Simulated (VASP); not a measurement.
Given:

```
RbF
1.0
    0.00000     2.80566     2.80566
    2.80566     0.00000     2.80566
    2.80566     2.80566     0.00000
Rb F
1 1
Direct
  0.00000   0.00000   0.00000
  0.50000   0.50000   0.50000
```

Calculation: PBEsol GGA, VASP's PBE PAW potentials (set 64) (plane waves; VASP). Settings: 520 eV cut-off, Gaussian smearing of 0.050 eV, potentials Rb_sv F.

Question: Give the energies of bands 3 to 11 at the high-symmetry points, in eV from the valence-band maximum.

Answer: 
| band | Γ | X | U | L | W |
|---|---|---|---|---|---|
| 3 | -6.86 | -7.77 | -7.62 | -7.39 | -7.50 |
| 4 | -6.86 | -7.21 | -7.27 | -6.91 | -7.50 |
| 5 | -6.86 | -7.21 | -7.10 | -6.91 | -7.02 |
| 6 | -0.11 | -0.05 | -0.35 | -0.81 | -0.53 |
| 7 | -0.11 | -0.05 | -0.25 | -0.51 | -0.05 |
| 8 | -0.11 | 0.00 | -0.04 | -0.51 | -0.05 |
| 9 | 5.61 | 7.22 | 8.07 | 8.06 | 8.98 |
| 10 | 9.89 | 9.31 | 10.14 | 10.53 | 8.98 |
| 11 | 9.89 | 11.38 | 10.25 | 11.40 | 10.42 |

The gap is indirect, 5.61 eV, from the valence maximum at X to the conduction minimum at Γ.

Measured: gap 10.30 eV (computed value off by -4.69 eV), as given by Aguado et al., (1998), arXiv:cond-mat/9809176.

The compound is RbF in the rock salt structure. It was relaxed first.
